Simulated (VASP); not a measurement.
Wanted: an ASE script for a VASP 6.6.1 run.

```yaml
Task: single point
Functional: RPBE
Dispersion: D3(BJ)
Potentials_or_basis: VASP PAW PBE potentials, release 64 (Au, Y_sv)
Cutoff: 520 eV
k_mesh: 8 × 8 × 8
Occupations: methfessel-paxton, width 0.1 eV
Spin: no spin polarisation
Further_INCAR_settings: ALGO = Fast; EDIFF = 1.00e-06; NBANDS = 18
```

Crystal: YAu.

```
Au Y
1.0
     3.65148    0.00000    0.00000
     0.00000    3.65148    0.00000
     0.00000    0.00000    3.65148
Au Y
1 1
Direct
  0.00000 0.00000 0.00000
  0.50000 0.50000 0.50000
```

The cell isn't the ideal one: volume scaled by 1.08.

These files were run (other wordings do the same):

run.py

```python
from ase.calculators.vasp import Vasp
from ase.dft.bandgap import bandgap
from ase.spacegroup import crystal

atoms = crystal(
    ['Au', 'Y'],
    basis=[[0.0, 0.0, 0.0], [0.5, 0.5, 0.5]],
    spacegroup=221,
    setting=1,
    cellpar=[3.65148264, 3.65148264, 3.65148264, 90.0, 90.0, 90.0],
    primitive_cell=True,
)
calc = Vasp(
    directory='calc',
    xc='rpbe',
    pp='PBE',
    setups='recommended',
    prec='Accurate',
    encut=520,
    ediff=1e-06,
    ismear=1,
    sigma=0.1,
    lreal=False,
    lasph=True,
    nelm=60,
    algo='Fast',
    isif=2,
    lwave=False,
    lcharg=False,
    ivdw=12,
    kpts=[8, 8, 8],
    gamma=True,
    nbands=18,
)
atoms.calc = calc

print('energy (eV):', atoms.get_potential_energy())
print('free energy (eV):', atoms.get_potential_energy(force_consistent=True))
print('forces (eV/A):')
print(atoms.get_forces())
print('stress (eV/A^3, Voigt):', atoms.get_stress())
print('Fermi level (eV):', calc.get_fermi_level())
gap, top, bottom = bandgap(calc)
print('band gap (eV):', gap, 'from (spin, k, band)', top, 'to', bottom)
```

Potentials or basis: VASP PAW PBE potentials, release 64 (Au, Y_sv).

Command:

```console
$ python run.py
```

It gave:

```yaml
Pressure: -26.5 GPa
Band_gap_on_the_k_mesh: none (metal or under the smearing width)
Dispersion_energy_per_atom: -2.750 eV
```

Caveat: the PAW data sets were made with another functional, which shifts forces and pressure a little; pairwise dispersion overbinds metals, which lowers pressure and volume.

Wall time 34 s on 1 thread of Intel(R) Xeon(R) Platinum 8488C (Sapphire Rapids) (shared host), peak memory 0.2 GiB.
